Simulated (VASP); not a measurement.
# CaV2O6 in VASP: a series of runs

Runs on CaV2O6. Level: r2SCAN. Tasks: single point, relaxation of the atoms.

Everything below comes from runs of VASP 6.6.1. Logs are shortened: lines on timing, memory, paths and dates and some standing lists are left out, and cuts for length are marked.

## (1) The cell of the first run

The typed cell holds 18 atoms: a = 8.006 Å, b = 10.937 Å, c = 5.375 Å, α = 43.32°, β = 92.39°, γ = 67.10°.

## (2) Single point, r2SCAN

POSCAR

```
CaV2O6
1.0
   -1.7023842400      3.6363956800      6.9268130400
    8.4147643400      0.0000000000      6.9867851000
    5.0585742900      1.8181978400      0.0299860300
Ca V O
2 4 12
Direct
    0.0000000000      0.0000000000      0.0000000000
    0.5000000000      0.5000000000      0.0000000000
    0.2174092320      0.4539786397      0.5650063704
    0.7174092320      0.9539786397      0.5650063704
    0.2825907680      0.0460213603      0.4349936296
    0.7825907680      0.5460213603      0.4349936296
    0.4246665868      0.1791109424      0.1504043948
    0.9246665868      0.6791109424      0.1504043948
    0.0753334132      0.3208890576      0.8495956052
    0.5753334132      0.8208890576      0.8495956052
    0.2569925101      0.6167604190      0.4873644576
    0.7569925101      0.1167604190      0.4873644576
    0.3191109507      0.4099910639      0.3613914242
    0.8191109507      0.9099910639      0.3613914242
    0.2430074899      0.8832395810      0.5126355424
    0.7430074899      0.3832395810      0.5126355424
    0.1808890493      0.0900089361      0.6386085758
    0.6808890493      0.5900089361      0.6386085758
```

INCAR.step1

```
  PREC = Accurate
  ENCUT = 520
  ISMEAR = -1
  SIGMA = 0.01
  LREAL = Auto
  LASPH = True
  NELM = 100
  NBANDS = 87
  GGA = PE
  ALGO = Normal
  EDIFF = 1E-4
  LWAVE = True
  LCHARG = False
```

INCAR.step2

```
  PREC = Accurate
  ENCUT = 520
  EDIFF = 1E-7
  ISMEAR = -1
  SIGMA = 0.01
  LREAL = Auto
  LASPH = True
  NELM = 100
  ALGO = Normal
  ISIF = 2
  LWAVE = False
  LCHARG = False
  METAGGA = R2SCAN
  LMIXTAU = True
  NBANDS = 87
  ISTART = 1
```

KPOINTS

```
Automatic mesh
0
Gamma
  1 1 2
  0.25 0.25 0.25
```

Potentials or basis: VASP PAW PBE potentials, release 64 (Ca_sv, V_sv, O).

Launch:

```sh
$ cat potpaw_PBE.64/Ca_sv/POTCAR potpaw_PBE.64/V_sv/POTCAR potpaw_PBE.64/O/POTCAR > POTCAR
$ cp INCAR.step1 INCAR
$ mpirun -np 1 vasp_std > vasp.out
$ cp INCAR.step2 INCAR
$ mpirun -np 1 vasp_std > vasp.out
```

OUTCAR:

```text
PREC = Accurate
   ENCUT = 520
   EDIFF = 1E-7
   ISMEAR = -1
   LREAL = Auto
   LASPH = True
   NELM = 100
   ISIF = 2
   METAGGA = R2SCAN
   ISTART = 1

 ion  position               nearest neighbor table
   1  0.000  0.000  0.000-  14 2.32  17 2.32  15 2.35  12 2.35  11 2.35  16 2.35
   2  0.500  0.500  0.000-  13 2.32  18 2.32  16 2.35  11 2.35  12 2.35  15 2.35
   3  0.217  0.454  0.565-  13 1.62  11 1.68   7 1.90   8 1.90   9 1.99
   4  0.717  0.954  0.565-  14 1.62  12 1.68   8 1.90   7 1.90  10 1.99
   5  0.283  0.046  0.435-  17 1.62  15 1.68   9 1.90  10 1.90   7 1.99
   6  0.783  0.546  0.435-  18 1.62  16 1.68  10 1.90   9 1.90   8 1.99
   7  0.425  0.179  0.150-   3 1.90   4 1.90   5 1.99
   8  0.925  0.679  0.150-   4 1.90   3 1.90   6 1.99
   9  0.075  0.321  0.850-   5 1.90   6 1.90   3 1.99
  10  0.575  0.821  0.850-   6 1.90   5 1.90   4 1.99
  11  0.257  0.617  0.487-   3 1.68   2 2.35   1 2.35
  12  0.757  0.117  0.487-   4 1.68   1 2.35   2 2.35
  13  0.319  0.410  0.361-   3 1.62   2 2.32
  14  0.819  0.910  0.361-   4 1.62   1 2.32
  15  0.243  0.883  0.513-   5 1.68   1 2.35   2 2.35
  16  0.743  0.383  0.513-   6 1.68   2 2.35   1 2.35
  17  0.181  0.090  0.639-   5 1.62   1 2.32
  18  0.681  0.590  0.639-   6 1.62   2 2.32

  LATTYP: Found a triclinic cell.
 ALAT       =     8.0063864841
 B/A-ratio  =     1.0000000000
 C/A-ratio  =     0.6714005389
 COS(alpha) =     0.0416430036
 COS(beta)  =     0.3488898824
 COS(gamma) =     0.5874285600

  Lattice vectors:

 A1 = (  -1.7023842400,  -3.6363956800,   6.9268130400)
 A2 = (  -1.7023842400,   3.6363956800,   6.9268130400)
 A3 = (  -5.0585742900,  -1.8181978400,  -0.0299860300)

Analysis of symmetry for initial positions (statically):
=====================================================================
 Subroutine PRICEL returns following result:

  LATTYP: Found a base centered monoclinic cell.
 ALAT       =    10.1173263285
 B/A-ratio  =     0.3594225947
 C/A-ratio  =     0.7050223573
 COS(beta)  =    -0.2329045601

  Lattice vectors:

 A1 = (  -5.0585742900,  -1.8181978400,  -0.0299860300)
 A2 = (  -5.0585742900,   1.8181978400,  -0.0299860300)
 A3 = (   1.7023842400,   0.0000000000,  -6.9268130400)

   2 primitive cells build up your supercell.

 Routine SETGRP: Setting up the symmetry group for a
 triclinic supercell.

 Subroutine GETGRP returns: Found  2 space group operations
 (whereof  2 operations were pure point group operations)
 out of a pool of  2 trial point group operations.

The static configuration has the point symmetry S_2 .

Analysis of symmetry for dynamics (positions and initial velocities):
=====================================================================
 Subroutine PRICEL returns following result:

  LATTYP: Found a base centered monoclinic cell.
 ALAT       =    10.1173263285
 B/A-ratio  =     0.3594225947
 C/A-ratio  =     0.7050223573
 COS(beta)  =    -0.2329045601

  Lattice vectors:

 A1 = (  -5.0585742900,  -1.8181978400,  -0.0299860300)
 A2 = (  -5.0585742900,   1.8181978400,  -0.0299860300)
 A3 = (   1.7023842400,   0.0000000000,  -6.9268130400)

   2 primitive cells build up your supercell.

 Routine SETGRP: Setting up the symmetry group for a
 triclinic supercell.

 Subroutine GETGRP returns: Found  2 space group operations
 (whereof  2 operations were pure point group operations)
 out of a pool of  2 trial point group operations.

The dynamic configuration has the point symmetry S_2 .

 Subroutine INISYM returns: Found  2 space group operations
 (whereof  2 operations are pure point group operations),
 and found     2 'primitive' translations

----------------------------------------------------------------------------------------

                                     Primitive cell
[... 58 lines left out ...]
|           W    W   A  A   R    R  NN   N  II  NN   N  G    G  !!!           |
|           W    W  A    A  R    R  N N  N  II  N N  N  G       !!!           |
|           W WW W  AAAAAA  RRRRR   N  N N  II  N  N N  G  GGG   !            |
|           WW  WW  A    A  R   R   N   NN  II  N   NN  G    G                |
|           W    W  A    A  R    R  N    N  II  N    N   GGGG   !!!           |
|                                                                             |
|     Your reciprocal lattice and k-lattice belong to different lattice       |
|     classes:                                                                |
|                                                                             |
|        The reciprocal lattice is triclinic,                                 |
|        whereas your k-lattice is base-centered monoclinic.                  |
|                                                                             |
|     Results are often still useful ...                                      |
|                                                                             |
 -----------------------------------------------------------------------------

 Subroutine IBZKPT returns following result:
 ===========================================

 Found      2 irreducible k-points:

 Following reciprocal coordinates:
            Coordinates               Weight
  0.250000  0.250000  0.125000      2.000000
  0.250000  0.250000 -0.375000      2.000000
   k-points           NKPTS =      2   k-points in BZ     NKDIM =      2   number of bands    NBANDS=     87
   number of dos      NEDOS =    301   number of ions     NIONS =     18
   total plane-waves  NPLWV = 201600
   dimension x,y,z NGX =    60 NGY =   84 NGZ =   40
   dimension x,y,z NGXF=   120 NGYF=  168 NGZF=   80
   ions per type =               2   4  12
   NGX,Y,Z   is equivalent  to a cutoff of  12.46, 12.77, 12.37 a.u.
   NGXF,Y,Z  is equivalent  to a cutoff of  24.92, 25.54, 24.74 a.u.
 SYSTEM =  unknown system
   PREC   = accura    normal or accurate (medium, high low for compatibility)
   ISTART =      1    job   : 0-new  1-cont  2-samecut
   ICHARG =      0    charge: 1-file 2-atom 10-const
   ISPIN  =      1    spin polarized calculation?
   LNONCOLLINEAR =      F non collinear calculations
   LSORBIT =      F    spin-orbit coupling
   LASPH  =      T    aspherical Exc in radial PAW
   ENCUT  =  520.0 eV  38.22 Ry    6.18 a.u.  14.89 20.34  9.99*2*pi/ulx,y,z
   NELM   =    100;   NELMIN=  2; NELMDL=  0     # of ELM steps
   EDIFF  = 0.1E-06   stopping-criterion for ELM
   LREAL  =      T    real-space projection
   EDIFFG = 0.1E-05   stopping-criterion for IOM
   NSW    =      0    number of steps for IOM
   IBRION =     -1    ionic relax: 0-MD 1-quasi-New 2-CG
   NFREE  =      0    steps in history (QN), initial steepest desc. (CG)
   ISIF   =      2    stress and relaxation
   ISYM   =      2    0-nonsym 1-usesym 2-fastsym
   POTIM  = 0.5000    time-step for ionic-motion
   TEBEG  =    0.0;   TEEND  =   0.0 temperature during run
   PSTRESS=    0.0 pullay stress
   NELECT =     144.0000    total number of electrons
   NUPDOWN=      -1.0000    fix difference up-down
   EMIN   =  10.00;   EMAX   =-10.00  energy-range for DOS
   EFERMI =   0.00;   METHOD = LEGACY
   ISMEAR =    -1;   SIGMA  =   0.01  broadening in eV -4-tet -1-fermi 0-gaus
   EFERMI_NEDOS =   21; number of points for ismear=-14 and -15
   IALGO  =     38    algorithm
   IMIX   =      4    mixing-type and parameters
     AMIX     =   0.40;   BMIX     =  1.00
     AMIX_MAG =   1.60;   BMIX_MAG =  1.00
  volume/ion in A,a.u.               =      14.18        95.68
  Fermi-wavevector in a.u.,A,eV,Ry     =   1.352791  2.556404 24.899249  1.830043
  Thomas-Fermi vector in A             =   2.480100
   LORBIT       =      0    0 simple, 1 ext, 2 COOP (PROOUT), +10 PAW based schemes
   METAGGA = R2SCAN    functional components
   LHFCALC =     F    Hartree Fock is set to
   AEXX    =    0.0000 exact exchange contribution
   IVDW    =     0    specifies the selected vdW correction
   LEPSILON=     F    determine dielectric tensor
   LRPA    =     F    only Hartree local field effects (RPA)
 non-spin polarized calculation
  energy-cutoff  :      520.00
  volume of cell :      255.21
 maximum number of plane-waves:      6876
 NGX is ok and might be reduce to    60
   NGX = 29   NGY = 41   NGZ = 19

 number of electron     144.0000009 magnetization

 Free energy of the ion-electron system (eV)
  ---------------------------------------------------
  ext. energy  EPLUGINS =         0.00000000
  ---------------------------------------------------
  free energy    TOTEN  =      -192.95668611 eV

  energy without entropy =     -192.95668611  energy(sigma->0) =     -192.95668611

 E-fermi :   0.4323     XC(G=0): -10.0095

 val. band max:        0.0478774875   @ k =   0.2500   0.2500  -0.3750
 cond. band min:       3.3594747505   @ k =   0.2500   0.2500   0.1250
 fundamental gap:      3.3115972630
 Fermi energy:         0.4322618973

 k-point     1 :       0.2500    0.2500    0.1250
  band No.  band energies     occupation
      1     -66.1461      2.00000
      2     -66.1416      2.00000
      3     -66.1370      2.00000
      4     -66.1350      2.00000
      5     -39.0455      2.00000
      6     -39.0430      2.00000
[... 76 lines left out ...]
     83       4.9938      0.00000
     84       5.2641      0.00000

 k-point     2 :       0.2500    0.2500   -0.3750
  band No.  band energies     occupation
      1     -66.1461      2.00000
      2     -66.1416      2.00000
      3     -66.1370      2.00000
      4     -66.1350      2.00000
      5     -39.0468      2.00000
      6     -39.0432      2.00000
[... 76 lines left out ...]
     83       5.1056      0.00000
     84       5.1542      0.00000
 [bands above 84 left out]

------------------------ aborting loop because EDIFF is reached ----------------------------------------

  FORCE on cell =-STRESS in cart. coord.  units (eV):
  Direction    XX          YY          ZZ          XY          YZ          ZX
  --------------------------------------------------------------------------------------
  -------------------------------------------------------------------------------------
  Total        3.9848215      0.8375440      1.9125749      0.0148742      0.0577277      0.0258645
  in kB       25.0163809      5.2580323     12.0069874      0.0933793      0.3624097      0.1623751
  external PRESSURE =      14.0938002 kB  Pullay stress =       0.0000000 kB

 VOLUME and BASIS-vectors are now :
 -----------------------------------------------------------------------------
  energy-cutoff  :      520.00
  volume of cell :      255.21
      direct lattice vectors                 reciprocal lattice vectors
    -1.702384240  3.636395680  6.926813040    -0.049776408  0.137498788  0.059949854
     8.414764340  0.000000000  6.986785100     0.048921882 -0.137498788  0.084206667
     5.058574290  1.818197840  0.029986030     0.099552816  0.274997577 -0.119899707

 POSITION                                       TOTAL-FORCE (eV/Angst)
 -----------------------------------------------------------------------------------
      0.00000      0.00000      0.00000        -0.000000      0.000000      0.000000
      3.35619      1.81820      6.95680        -0.000000     -0.000000      0.000000
      6.30814      1.81788      4.69475         0.316903     -0.005059     -0.329485
      9.66433      3.63608     11.65155         0.316903     -0.005059     -0.329485
      2.10663      1.81852      2.29204        -0.316903      0.005059      0.329485
      5.46282      3.63671      9.24884        -0.316903      0.005059      0.329485
[... 10 lines left out ...]
      3.67991      1.81890      1.90101         0.461543     -0.000777     -0.091230
      7.03610      3.63710      8.85781         0.461543     -0.000777     -0.091230
 -----------------------------------------------------------------------------------
    total drift:                                0.000000      0.000000      0.000000

  FREE ENERGIE OF THE ION-ELECTRON SYSTEM (eV)
  ---------------------------------------------------
  free  energy   TOTEN  =      -192.9566861100 eV

  energy  without entropy=     -192.9566861100  energy(sigma->0) =     -192.95668611
```

It took 6.1 min on 1 thread of Intel Xeon Platinum 8488C (Sapphire Rapids), shared host; peak memory 0.53 GiB.

What came out:

```
Free energy            : -192.9567 eV
Pressure               : 1.4 GPa
Largest force          : 0.470 eV/Å
Band gap on the k mesh : 3.31 eV
```

Forces in eV/Å, atoms in the order of the input:
```
Ca   0.000  0.000  0.000
Ca   0.000  0.000  0.000
V    0.317 -0.005 -0.329
V    0.317 -0.005 -0.329
V   -0.317  0.005  0.329
V   -0.317  0.005  0.329
O    0.004  0.000  0.013
O    0.004  0.000  0.013
O   -0.004  0.000 -0.013
O   -0.004  0.000 -0.013
O    0.115 -0.002  0.212
O    0.115 -0.002  0.212
O   -0.462  0.001  0.091
O   -0.462  0.001  0.091
O   -0.115  0.002 -0.212
O   -0.115  0.002 -0.212
O    0.462 -0.001 -0.091
O    0.462 -0.001 -0.091
```

Stress tensor (GPa, compression positive):
```
2.50 0.01 0.02
0.01 0.53 0.04
0.02 0.04 1.20
```

Caveat: the PAW data sets were made with another functional, which shifts forces and pressure a little; a shifted mesh leaves out Γ, where band edges can lie. A k mesh can miss the band edges.

## (3) Relaxation of the atoms, r2SCAN

POSCAR

```
CaV2O6
1.0
   -1.7023842400      3.6363956800      6.9268130400
    8.4147643400      0.0000000000      6.9867851000
    5.0585742900      1.8181978400      0.0299860300
Ca V O
2 4 12
Direct
    0.0000000000      0.0000000000      0.0000000000
    0.5000000000      0.5000000000      0.0000000000
    0.2174164900      0.4538338900      0.5651670200
    0.7174164900      0.9538338900      0.5651670200
    0.2825835100      0.0461661100      0.4348329800
    0.7825835100      0.5461661100      0.4348329800
    0.4247369300      0.1789013500      0.1505261400
    0.9247369300      0.6789013500      0.1505261400
    0.0752630700      0.3210986500      0.8494738600
    0.5752630700      0.8210986500      0.8494738600
    0.2567654500      0.6170212800      0.4864691000
    0.7567654500      0.1170212800      0.4864691000
    0.3190749200      0.4095575900      0.3618501600
    0.8190749200      0.9095575900      0.3618501600
    0.2432345500      0.8829787200      0.5135309000
    0.7432345500      0.3829787200      0.5135309000
    0.1809250800      0.0904424100      0.6381498400
    0.6809250800      0.5904424100      0.6381498400
```

INCAR.step1

```
SYSTEM = CaV2O6
PREC = Accurate ; ENCUT = 520
ISMEAR = -1 ; SIGMA = 0.01
LREAL = Auto ; LASPH = .True.
NELM = 80 ; GGA = PE
ALGO = Normal ; EDIFF = 1E-4
LWAVE = .True. ; LCHARG = .False.
```

INCAR.step2

```
SYSTEM = CaV2O6
PREC = Accurate ; ENCUT = 520
EDIFF = 1E-6 ; ISMEAR = -1
SIGMA = 0.01 ; LREAL = Auto
LASPH = .True. ; NELM = 80
ALGO = Normal ; ISIF = 2
LWAVE = .False. ; LCHARG = .False.
METAGGA = R2SCAN ; LMIXTAU = .True.
IBRION = 2 ; NSW = 100
EDIFFG = -0.01 ; ISTART = 1
```

KPOINTS is that of step 2.

Potentials or basis: VASP PAW PBE potentials, release 64 (Ca_sv, V_sv, O).

Launch:

```sh
$ cat potpaw_PBE.64/Ca_sv/POTCAR potpaw_PBE.64/V_sv/POTCAR potpaw_PBE.64/O/POTCAR > POTCAR
$ cp INCAR.step1 INCAR
$ mpirun -np 1 vasp_std > vasp.out
$ cp INCAR.step2 INCAR
$ mpirun -np 1 vasp_std > vasp.out
```

It took 78 min on 1 thread of Intel Xeon Platinum 8488C (Sapphire Rapids), shared host; peak memory 0.59 GiB.

It converged, with:

```
Free energy                  : -192.9712 eV
Energy gained by relaxing    : 0.8 meV/atom
Ionic steps                  : 34
Pressure after relaxing      : 0.3 GPa
Largest force after relaxing : 0.008 eV/Å
Band gap on the k mesh       : 3.26 eV
```

Forces in eV/Å, atoms in the order of the input:
```
Ca   0.000  0.000  0.000
Ca   0.000  0.000  0.000
V   -0.006 -0.004 -0.004
V   -0.006 -0.004 -0.004
V    0.006  0.004  0.004
V    0.006  0.004  0.004
O   -0.001  0.004  0.002
O   -0.001  0.004  0.002
O    0.001 -0.004 -0.002
O    0.001 -0.004 -0.002
O   -0.002  0.002  0.000
O   -0.002  0.002  0.000
O   -0.005  0.000 -0.001
O   -0.005  0.000 -0.001
O    0.002 -0.002  0.000
O    0.002 -0.002  0.000
O    0.005  0.000  0.001
O    0.005  0.000  0.001
```

Stress tensor (GPa, compression positive):
```
 0.22 -0.01 -0.07
-0.01  0.33  0.05
-0.07  0.05  0.23
```

The path:
```
step  energy change (eV)  largest force (eV/Å)  pressure (GPa)
   1              0.0000                0.4639            1.38
   2              0.1013                1.6576           -1.15
   3             -0.0099                0.0797            0.76
   4             -0.0108                0.0782            0.59
   5             -0.0108                0.0698            0.58
   6             -0.0114                0.0373            0.51
   7             -0.0114                0.0359            0.51
   8             -0.0116                0.0341            0.50
   9             -0.0119                0.0972            0.55
  10             -0.0119                0.0957            0.54
  11             -0.0120                0.0922            0.54
  12             -0.0123                0.0828            0.52
  13             -0.0127                0.0649            0.47
  14             -0.0128                0.0697            0.37
  15             -0.0128                0.0619            0.40
  16             -0.0130                0.0491            0.38
  17             -0.0132                0.0417            0.30
  18             -0.0133                0.0231            0.30
  19             -0.0133                0.0209            0.31
  20             -0.0134                0.0168            0.31
  21             -0.0135                0.0239            0.32
  22             -0.0134                0.0671            0.32
  23             -0.0135                0.0317            0.32
  24             -0.0135                0.0270            0.32
  25             -0.0135                0.0167            0.29
  26             -0.0135                0.0319            0.25
  27             -0.0136                0.0205            0.28
  28             -0.0136                0.0169            0.28
  29             -0.0136                0.0112            0.27
  30             -0.0136                0.0178            0.26
  31             -0.0136                0.0140            0.27
  32             -0.0136                0.0103            0.26
  33             -0.0136                0.0108            0.27
  34             -0.0136                0.0083            0.26
```

Final structure:
```xyz
18
Lattice="-1.7024 3.6364 6.9268 8.4148 0.0000 6.9868 5.0586 1.8182 0.0300" Properties=species:S:1:pos:R:3 pbc="T T T"
Ca    8.4148    0.0000    6.9868
Ca    3.3562    1.8182    6.9568
V     6.3017    1.8171    4.6910
V     9.6579    3.6353   11.6478
V     2.1131    1.8193    2.2957
V     5.4693    3.6375    9.2525
O     1.5442    1.8173    4.1978
O     4.9004    3.6355   11.1546
O     6.8706    1.8191    2.7890
O    10.2268    3.6373    9.7458
O     7.2031    1.8201    6.1129
O     2.1445    3.6383    6.0829
O     4.7153    1.8166    5.0699
O     8.0715    3.6348   12.0267
O     9.6265    1.8163    7.8607
O     4.5679    3.6345    7.8307
O     3.6995    1.8198    1.9168
O     7.0557    3.6380    8.8736
```

Levels at points of the mesh, in eV from the valence-band top:
```tsv
k point	band 68	band 69	band 70	band 71	band 72	band 73	band 74	band 75	band 76	band 77
(0.25, 0.25, 0.12)	-0.42	-0.28	-0.22	-0.06	-0.05	3.26	3.38	3.46	3.62	4.07
```

Caveat: the PAW data sets were made with another functional, which shifts forces and pressure a little; a shifted mesh leaves out Γ, where band edges can lie.
